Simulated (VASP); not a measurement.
# LiRh (P-6m2) in VASP: notebook

Runs on LiRh. Level: PBEsol. Tasks: single point.

All numbers are computed with VASP 6.6.1; they aren't measurements. Logs are shortened: lines on timing, memory, paths and dates and some standing lists are left out, and cuts for length are marked.

## (1) The cell of the first run

It takes space group P-6m2 (No. 187, hexagonal). The conventional cell has a = 2.590 Å, b = 2.590 Å, c = 4.180 Å, α = 90.00°, β = 90.00°, γ = 120.00°. Within 3.4 Å of Li (site symmetry -6m2) lie 6 Rh at 2.57 Å and 6 Li at 2.59 Å. Rh (site symmetry -6m2) has 6 Li at 2.57 Å and 6 Rh at 2.59 Å within 3.4 Å.

## (2) Single point, PBEsol (12.14 Å³/atom)

The input, INCAR:

```
SYSTEM = LiRh
PREC     = Accurate       ! precision mode
ENCUT    = 520            ! plane-wave cutoff, eV
EDIFF    = 1E-6           ! SCF threshold, eV
ISMEAR   = 0              ! smearing method
SIGMA    = 0.1            ! smearing width, eV
LREAL    = .FALSE.        ! projectors in reciprocal space
LASPH    = .TRUE.         ! aspherical terms in the spheres
NELM     = 100            ! most SCF steps
ALGO     = Normal         ! electronic algorithm
ISIF     = 2              ! what is computed and relaxed
LWAVE    = .FALSE.        ! write WAVECAR
LCHARG   = .FALSE.        ! write CHGCAR
GGA      = PS             ! functional
NBANDS   = 16             ! bands
```

The input, KPOINTS:

```
regular mesh
0
G
  18 18 10
  0 0 0
```

The input, POSCAR:

```
LiRh
1.0
    2.5898244881      0.0000000000      0.0000000000
   -1.2949122441      2.2428537980      0.0000000000
    0.0000000000      0.0000000000      4.1797434537
Li Rh
1 1
Direct
    0.0000000000      0.0000000000      0.5000000000
    0.6666666667      0.3333333333      0.0000000000
```

Potentials or basis: VASP PAW PBE potentials, release 64 (Li_sv, Rh_pv).

Launch:

```bash
> cat potpaw_PBE.64/Li_sv/POTCAR potpaw_PBE.64/Rh_pv/POTCAR > POTCAR
> mpirun -np 1 vasp_std > vasp.out
```

OUTCAR:

```text
SYSTEM = LiRh
   PREC = Accurate
   ENCUT = 520
   EDIFF = 1E-6
   ISMEAR = 0
   LREAL = .FALSE.
   LASPH = .TRUE.
   NELM = 100
   ISIF = 2
   GGA = PS

 ion  position               nearest neighbor table
   1  0.000  0.000  0.500-   2 2.57   2 2.57   2 2.57   2 2.57   2 2.57   2 2.57
   2  0.667  0.333  0.000-   1 2.57   1 2.57   1 2.57   1 2.57   1 2.57   1 2.57

  LATTYP: Found a hexagonal cell.
 ALAT       =     2.5898244881
 C/A-ratio  =     1.6139099282

  Lattice vectors:

 A1 = (   2.5898244881,   0.0000000000,   0.0000000000)
 A2 = (  -1.2949122441,   2.2428537980,   0.0000000000)
 A3 = (   0.0000000000,   0.0000000000,   4.1797434537)

Analysis of symmetry for initial positions (statically):
=====================================================================
 Subroutine PRICEL returns:
 Original cell was already a primitive cell.

 Routine SETGRP: Setting up the symmetry group for a
 hexagonal supercell.

 Subroutine GETGRP returns: Found 12 space group operations
 (whereof 12 operations were pure point group operations)
 out of a pool of 24 trial point group operations.

The static configuration has the point symmetry D_3h.

Analysis of symmetry for dynamics (positions and initial velocities):
=====================================================================
 Subroutine PRICEL returns:
 Original cell was already a primitive cell.

 Routine SETGRP: Setting up the symmetry group for a
 hexagonal supercell.

 Subroutine GETGRP returns: Found 12 space group operations
 (whereof 12 operations were pure point group operations)
 out of a pool of 24 trial point group operations.

The dynamic configuration has the point symmetry D_3h.

 Subroutine INISYM returns: Found 12 space group operations
 (whereof 12 operations are pure point group operations),
 and found     1 'primitive' translations

----------------------------------------------------------------------------------------

                                     Primitive cell

  volume of cell :      24.2784

  direct lattice vectors                    reciprocal lattice vectors
     2.589824488  0.000000000  0.000000000     0.386126552  0.222930269  0.000000000
    -1.294912244  2.242853798  0.000000000     0.000000000  0.445860538  0.000000000
     0.000000000  0.000000000  4.179743454     0.000000000  0.000000000  0.239249134

  length of vectors
     2.589824488  2.589824488  4.179743454     0.445860538  0.445860538  0.239249134

  position of ions in fractional coordinates (direct lattice)
     0.000000000  0.000000000  0.500000000
     0.666666667  0.333333333  0.000000000

  ion indices of the primitive-cell ions
   primitive index   ion index
                 1           1
                 2           2

----------------------------------------------------------------------------------------

 KPOINTS: regular mesh

Automatic generation of k-mesh.
 Grid dimensions read from file:
 generate k-points for:   18   18   10

 Generating k-lattice:

  Cartesian coordinates                     Fractional coordinates (reciprocal lattice)
     0.021451475  0.012385015  0.000000000     0.055555556  0.000000000  0.000000000
     0.000000000  0.024770030  0.000000000     0.000000000  0.055555556  0.000000000
     0.000000000  0.000000000  0.023924913     0.000000000  0.000000000  0.100000000

  Length of vectors
     0.024770030  0.024770030  0.023924913

  Shift w.r.t. Gamma in fractional coordinates (k-lattice)
     0.000000000  0.000000000  0.000000000

 Subroutine IBZKPT returns following result:
 ===========================================

 Found    222 irreducible k-points:

 Following reciprocal coordinates:
            Coordinates               Weight
  0.000000  0.000000  0.000000      1.000000
  0.055556 -0.000000  0.000000      6.000000
  0.111111 -0.000000  0.000000      6.000000
  0.166667  0.000000  0.000000      6.000000
  0.222222  0.000000  0.000000      6.000000
  0.277778  0.000000  0.000000      6.000000
[... 16 lines left out ...]
  0.333333  0.111111  0.000000     12.000000
  0.388889  0.111111  0.000000     12.000000
 [... further k-points ...]
   k-points           NKPTS =    222   k-points in BZ     NKDIM =    222   number of bands    NBANDS=     16
   number of dos      NEDOS =    301   number of ions     NIONS =      2
   total plane-waves  NPLWV =  12800
   dimension x,y,z NGX =    20 NGY =   20 NGZ =   32
   dimension x,y,z NGXF=    40 NGYF=   40 NGZF=   64
   ions per type =               1   1
   NGX,Y,Z   is equivalent  to a cutoff of  12.84, 12.84, 12.73 a.u.
   NGXF,Y,Z  is equivalent  to a cutoff of  25.68, 25.68, 25.46 a.u.
 SYSTEM =  LiRh
   PREC   = accura    normal or accurate (medium, high low for compatibility)
   ISTART =      0    job   : 0-new  1-cont  2-samecut
   ICHARG =      2    charge: 1-file 2-atom 10-const
   ISPIN  =      1    spin polarized calculation?
   LNONCOLLINEAR =      F non collinear calculations
   LSORBIT =      F    spin-orbit coupling
   LASPH  =      T    aspherical Exc in radial PAW
   ENCUT  =  520.0 eV  38.22 Ry    6.18 a.u.   4.82  4.82  7.77*2*pi/ulx,y,z
   NELM   =    100;   NELMIN=  2; NELMDL= -5     # of ELM steps
   EDIFF  = 0.1E-05   stopping-criterion for ELM
   LREAL  =      F    real-space projection
   EDIFFG = 0.1E-04   stopping-criterion for IOM
   NSW    =      0    number of steps for IOM
   IBRION =     -1    ionic relax: 0-MD 1-quasi-New 2-CG
   NFREE  =      0    steps in history (QN), initial steepest desc. (CG)
   ISIF   =      2    stress and relaxation
   ISYM   =      2    0-nonsym 1-usesym 2-fastsym
   POTIM  = 0.5000    time-step for ionic-motion
   TEBEG  =    0.0;   TEEND  =   0.0 temperature during run
   PSTRESS=    0.0 pullay stress
   NELECT =      18.0000    total number of electrons
   NUPDOWN=      -1.0000    fix difference up-down
   EMIN   =  10.00;   EMAX   =-10.00  energy-range for DOS
   EFERMI =   0.00;   METHOD = LEGACY
   ISMEAR =     0;   SIGMA  =   0.10  broadening in eV -4-tet -1-fermi 0-gaus
   EFERMI_NEDOS =   21; number of points for ismear=-14 and -15
   IALGO  =     38    algorithm
   IMIX   =      4    mixing-type and parameters
     AMIX     =   0.40;   BMIX     =  1.00
     AMIX_MAG =   1.60;   BMIX_MAG =  1.00
  volume/ion in A,a.u.               =      12.14        81.92
  Fermi-wavevector in a.u.,A,eV,Ry     =   1.481695  2.799997 29.870486  2.195419
  Thomas-Fermi vector in A             =   2.595573
   LORBIT       =      0    0 simple, 1 ext, 2 COOP (PROOUT), +10 PAW based schemes
   GGA     = PS    functional components
   LHFCALC =     F    Hartree Fock is set to
   AEXX    =    0.0000 exact exchange contribution
   IVDW    =     0    specifies the selected vdW correction
   LEPSILON=     F    determine dielectric tensor
   LRPA    =     F    only Hartree local field effects (RPA)
 non-spin polarized calculation
 Gauss-broadening in eV      SIGMA  =   0.10
  energy-cutoff  :      520.00
  volume of cell :       24.28
 maximum number of plane-waves:       672
 NGX is ok and might be reduce to    20
   NGX =  9   NGY =  9   NGZ = 15

 number of electron      17.9999991 magnetization

 Free energy of the ion-electron system (eV)
  ---------------------------------------------------
  ext. energy  EPLUGINS =         0.00000000
  ---------------------------------------------------
  free energy    TOTEN  =       -10.34130641 eV

  energy without entropy =      -10.33562261  energy(sigma->0) =      -10.33846451

 E-fermi :   7.4044     XC(G=0): -11.8387

 val. band max:        7.4025526555   @ k =   0.0000   0.0000   0.2000
 cond. band min:       7.4044970835   @ k =   0.2222   0.0000   0.0000
 fundamental gap:      0.0019444281
 Fermi energy:         7.4043534033

 k-point     1 :       0.0000    0.0000    0.0000
  band No.  band energies     occupation
      1     -38.3661      2.00000
      2     -38.2770      2.00000
      3     -38.2770      2.00000
      4     -37.0053      2.00000
      5       1.1124      2.00000
      6       3.5034      2.00000
[... 8 lines left out ...]
     15      26.5336      0.00000
     16      28.5947      0.00000

 k-point     2 :       0.0556   -0.0000    0.0000
  band No.  band energies     occupation
      1     -38.3624      2.00000
      2     -38.3028      2.00000
      3     -38.2830      2.00000
      4     -37.0026      2.00000
      5       1.2353      2.00000
      6       3.5483      2.00000
[... 8 lines left out ...]
     15      26.0620      0.00000
     16      28.5934      0.00000

 k-point     3 :       0.1111   -0.0000    0.0000
  band No.  band energies     occupation
      1     -38.3769      2.00000
      2     -38.3520      2.00000
      3     -38.3002      2.00000
      4     -36.9948      2.00000
      5       1.5840      2.00000
      6       3.6768      2.00000
[... 8 lines left out ...]
     15      26.1269      0.00000
     16      28.6077      0.00000

 k-point     4 :       0.1667    0.0000    0.0000
  band No.  band energies     occupation
      1     -38.4891      2.00000
      2     -38.3359      2.00000
      3     -38.3264      2.00000
      4     -36.9831      2.00000
      5       2.0824      2.00000
      6       3.8464      2.00000
[... 8 lines left out ...]
     15      26.7431      0.00000
     16      27.6646      0.00000
[... 324 lines left out ...]
 k-point    22 :       0.2778    0.1111    0.0000
  band No.  band energies     occupation
      1     -38.8962      2.00000
      2     -38.4733      2.00000
      3     -38.2698      2.00000
      4     -36.9366      2.00000
      5       2.9156      2.00000
      6       4.0722      2.00000
[... 8 lines left out ...]
     15      23.2808      0.00000
     16      26.6645      0.00000

 k-point    23 :       0.3333    0.1111    0.0000
  band No.  band energies     occupation
      1     -38.9881      2.00000
      2     -38.5062      2.00000
      3     -38.2545      2.00000
      4     -36.9261      2.00000
      5       2.6877      2.00000
      6       3.8178      2.00000
[... 8 lines left out ...]
     15      22.1599      0.00000
     16      25.0929      0.00000

 k-point    24 :       0.3889    0.1111    0.0000
  band No.  band energies     occupation
      1     -39.0477      2.00000
      2     -38.5276      2.00000
      3     -38.2445      2.00000
      4     -36.9193      2.00000
      5       2.5322      2.00000
      6       3.6633      2.00000
[... 8 lines left out ...]
     15      21.2555      0.00000
     16      23.9046      0.00000

 [... further k-points ...]

------------------------ aborting loop because EDIFF is reached ----------------------------------------

  FORCE on cell =-STRESS in cart. coord.  units (eV):
  Direction    XX          YY          ZZ          XY          YZ          ZX
  --------------------------------------------------------------------------------------
  -------------------------------------------------------------------------------------
  Total        1.1953350      1.1953350      1.2272334     -0.0000000      0.0000000      0.0000000
  in kB       78.8822539     78.8822539     80.9872843     -0.0000000      0.0000000      0.0000000
  external PRESSURE =      79.5839307 kB  Pullay stress =       0.0000000 kB

 VOLUME and BASIS-vectors are now :
 -----------------------------------------------------------------------------
  energy-cutoff  :      520.00
  volume of cell :       24.28
      direct lattice vectors                 reciprocal lattice vectors
     2.589824488  0.000000000  0.000000000     0.386126552  0.222930269  0.000000000
    -1.294912244  2.242853798  0.000000000     0.000000000  0.445860538  0.000000000
     0.000000000  0.000000000  4.179743454     0.000000000  0.000000000  0.239249134

 POSITION                                       TOTAL-FORCE (eV/Angst)
 -----------------------------------------------------------------------------------
      0.00000      0.00000      2.08987        -0.000000      0.000000      0.000000
      1.29491      0.74762      0.00000         0.000000      0.000000      0.000000
 -----------------------------------------------------------------------------------
    total drift:                                0.000000     -0.000000      0.000000

  FREE ENERGIE OF THE ION-ELECTRON SYSTEM (eV)
  ---------------------------------------------------
  free  energy   TOTEN  =       -10.3413064120 eV

  energy  without entropy=      -10.3356226106  energy(sigma->0) =      -10.33846451
```

Wall time 37 s (1 thread of Intel Xeon Platinum 8559C (Emerald Rapids), shared host); peak memory 0.2 GiB.

What came out:

| Item | Value |
| --- | --- |
| Free energy | -10.3413 eV |
| Band gap on the k mesh | zero (bands 9 and 10 overlap by 2.05 eV) |

Levels at points of the mesh, in eV from the Fermi level:
```tsv
k point	band 5	band 6	band 7	band 8	band 9	band 10	band 11	band 12	band 13	band 14
(0.00, 0.00, 0.00)	-6.29	-3.90	-2.30	-2.30	0.34	0.34	0.83	8.50	17.78	19.13
(0.50, 0.00, 0.00)	-5.34	-3.94	-2.21	-0.45	1.61	1.76	5.36	8.49	10.91	12.96
(0.00, 0.00, 0.50)	-6.07	-2.59	-2.29	-2.29	-2.00	0.30	0.30	12.83	16.05	17.94
(0.50, 0.00, 0.50)	-5.31	-4.12	-0.73	-0.56	1.76	1.84	2.50	9.08	9.25	15.29
```

Caveat: the cutoff is under 1.25 times the usual one of these potentials, so pressure, stress and relaxed cells hold a basis-set (Pulay) error; the PAW data sets were made with another functional, which shifts forces and pressure a little.

## (3) Single point, PBEsol (12.53 Å³/atom)

This run uses another cell than the first one, of 12.53 Å³/atom.

The input, INCAR:

```
ALGO = Normal ; EDIFF = 1E-6
ENCUT = 520 ; GGA = PS
ISIF = 2 ; ISMEAR = 0
LASPH = True ; LCHARG = False
LREAL = False ; LWAVE = False
NBANDS = 16 ; NELM = 100
PREC = Accurate ; SIGMA = 0.1
```

The input, KPOINTS:

```
k-points
0
Gamma
  18 18 10
```

The input, POSCAR:

```
LiRh
1.0
    2.6077892274      0.0000000000      0.0000000000
   -1.3038946137      2.2584117187      0.0000000000
    0.0000000000      0.0000000000      4.2539188328
Li Rh
1 1
Direct
    0.0000000000      0.0000000000      0.5000000000
    0.6666666667      0.3333333333      0.0000000000
```

Potentials or basis: VASP PAW PBE potentials, release 64 (Li_sv, Rh_pv).

Launch:

```bash
> cat potpaw_PBE.64/Li_sv/POTCAR potpaw_PBE.64/Rh_pv/POTCAR > POTCAR
> mpirun -np 1 vasp_std > vasp.out
```

Run time: 40 s. Hardware: 1 thread of Intel Xeon Platinum 8559C (Emerald Rapids), shared host; peak memory 0.2 GiB.

Results (log left out):

```
Free energy            : -10.3704 eV
Band gap on the k mesh : zero (bands 9 and 10 overlap by 1.96 eV)
```

Levels at points of the mesh, in eV from the Fermi level:
```csv
k point,band 7,band 8,band 9,band 10,band 11,band 12
"(0.00, 0.00, 0.00)",-2.23,-2.23,0.33,0.33,0.73,8.06
"(0.50, 0.00, 0.00)",-2.11,-0.44,1.59,1.69,5.18,8.29
"(0.00, 0.00, 0.50)",-2.22,-2.22,-2.03,0.29,0.29,12.45
"(0.50, 0.00, 0.50)",-0.73,-0.53,1.69,1.82,2.46,8.82
```

Caveat: the cutoff is under 1.25 times the usual one of these potentials, so pressure, stress and relaxed cells hold a basis-set (Pulay) error; the PAW data sets were made with another functional, which shifts forces and pressure a little.

## (4) Single point, PBEsol

This run uses another cell than the first one, of 12.91 Å³/atom.

The input, INCAR:

```
PREC = Accurate ; ENCUT = 520
EDIFF = 1E-6 ; ISMEAR = 0
SIGMA = 0.1 ; LREAL = F
LASPH = T ; NELM = 100
ALGO = Normal ; ISIF = 2
LWAVE = F ; LCHARG = F
GGA = PS ; NBANDS = 16
```

The input, KPOINTS:

```
regular mesh
0
Gamma
  18 18 10
```

The input, POSCAR:

```
LiRh
1.0
    2.6256578459      0.0000000000      0.0000000000
   -1.3128289229      2.2738863962      0.0000000000
    0.0000000000      0.0000000000      4.3259966142
Li Rh
1 1
Direct
    0.0000000000      0.0000000000      0.5000000000
    0.6666666667      0.3333333333      0.0000000000
```

Launch:

```bash
> cat potpaw_PBE.64/Li_sv/POTCAR potpaw_PBE.64/Rh_pv/POTCAR > POTCAR
> mpirun -np 1 vasp_std > vasp.out
```

Run time: 36 s. Hardware: 1 thread of Intel Xeon Platinum 8559C (Emerald Rapids), shared host; peak memory 0.2 GiB.

It converged, with:

```yaml
Free_energy: -10.3800 eV
Band_gap_on_the_k_mesh: zero (bands 9 and 10 overlap by 1.89 eV)
```

Levels at points of the mesh, in eV from the Fermi level:
```
           k point  band 7  band 8  band 9  band 10  band 11  band 12
(0.00, 0.00, 0.00)   -2.17   -2.17    0.31     0.31     0.65     7.66
(0.50, 0.00, 0.00)   -2.02   -0.43    1.57     1.63     5.01     8.10
(0.00, 0.00, 0.50)   -2.16   -2.16   -2.05     0.28     0.28    12.08
(0.50, 0.00, 0.50)   -0.73   -0.51    1.63     1.81     2.42     8.57
```

Caveat: the cutoff is under 1.25 times the usual one of these potentials, so pressure, stress and relaxed cells hold a basis-set (Pulay) error; the PAW data sets were made with another functional, which shifts forces and pressure a little.

## (5) Summary

| cell | gap on the mesh (eV) |
| --- | --- |
| a = 2.590, b = 2.590, c = 4.180 Å, angles 90.0, 90.0, 120.0°, 2 atoms | none |
| a = 2.608, b = 2.608, c = 4.254 Å, angles 90.0, 90.0, 120.0°, 2 atoms | none |
| a = 2.626, b = 2.626, c = 4.326 Å, angles 90.0, 90.0, 120.0°, 2 atoms | none |

Alike in all rows: task single point; level PBEsol; potentials or basis VASP PAW PBE potentials, release 64 (Li_sv, Rh_pv); no spin polarisation; k mesh 18 × 18 × 10; cutoff (eV) 520; smearing gaussian 0.1 eV.

Caveats: the cutoff is under 1.25 times the usual one of these potentials, so pressure, stress and relaxed cells hold a basis-set (Pulay) error; the PAW data sets were made with another functional, which shifts forces and pressure a little.

Total energies depend on the potentials used, so only differences within one code and one set of settings carry meaning.
